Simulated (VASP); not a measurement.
Here is a VASP 6.6.1 calculation.

File INCAR:

```
ALGO     = Normal         # electronic algorithm
EDIFF    = 1E-7           # SCF threshold, eV
ENCUT    = 520            # plane-wave cutoff, eV
GGA      = PE             # functional
ISIF     = 2              # what is computed and relaxed
ISMEAR   = 0              # smearing method
LASPH    = T              # aspherical terms in the spheres
LCHARG   = T              # write CHGCAR
LELF     = T              # ELF
LREAL    = F              # projectors in reciprocal space
LVHAR    = T            
LWAVE    = F              # write WAVECAR
NBANDS   = 19             # bands
NELECT   = 24.5         
NELM     = 80             # most SCF steps
PREC     = Accurate       # precision mode
SIGMA    = 0.05           # smearing width, eV
```

KPOINTS

```
k-points
0
Gamma
  8 8 8
```

File POSCAR:

```
SrCl2
1.0
    0.0000000000      3.4883500000      3.4883500000
    3.4883500000      0.0000000000      3.4883500000
    3.4883500000      3.4883500000      0.0000000000
Sr Cl
1 2
Direct
    0.0000000000      0.0000000000      0.0000000000
    0.2500000000      0.2500000000      0.2500000000
    0.7500000000      0.7500000000      0.7500000000
```

Potentials or basis: VASP PAW PBE potentials, release 64 (Sr_sv, Cl).

Run with:

```sh
$ cat potpaw_PBE.64/Sr_sv/POTCAR potpaw_PBE.64/Cl/POTCAR > POTCAR
$ mpirun -np 1 vasp_std > vasp.out
```

**Question.** Predict the band gap on the k mesh.

**Answer.** None (metal or under the smearing width).

Caveat: the cell carries a net charge on a neutralising background, which shifts energy and pressure; the cell is charged against a uniform background, so pressure and absolute levels hang on convention.

Run time: the PBE single point behind this (3 atoms in its input) took 64 s of wall time on one MPI rank of Intel Xeon Platinum 8375C (Ice Lake). The host was shared, so the time is rough.
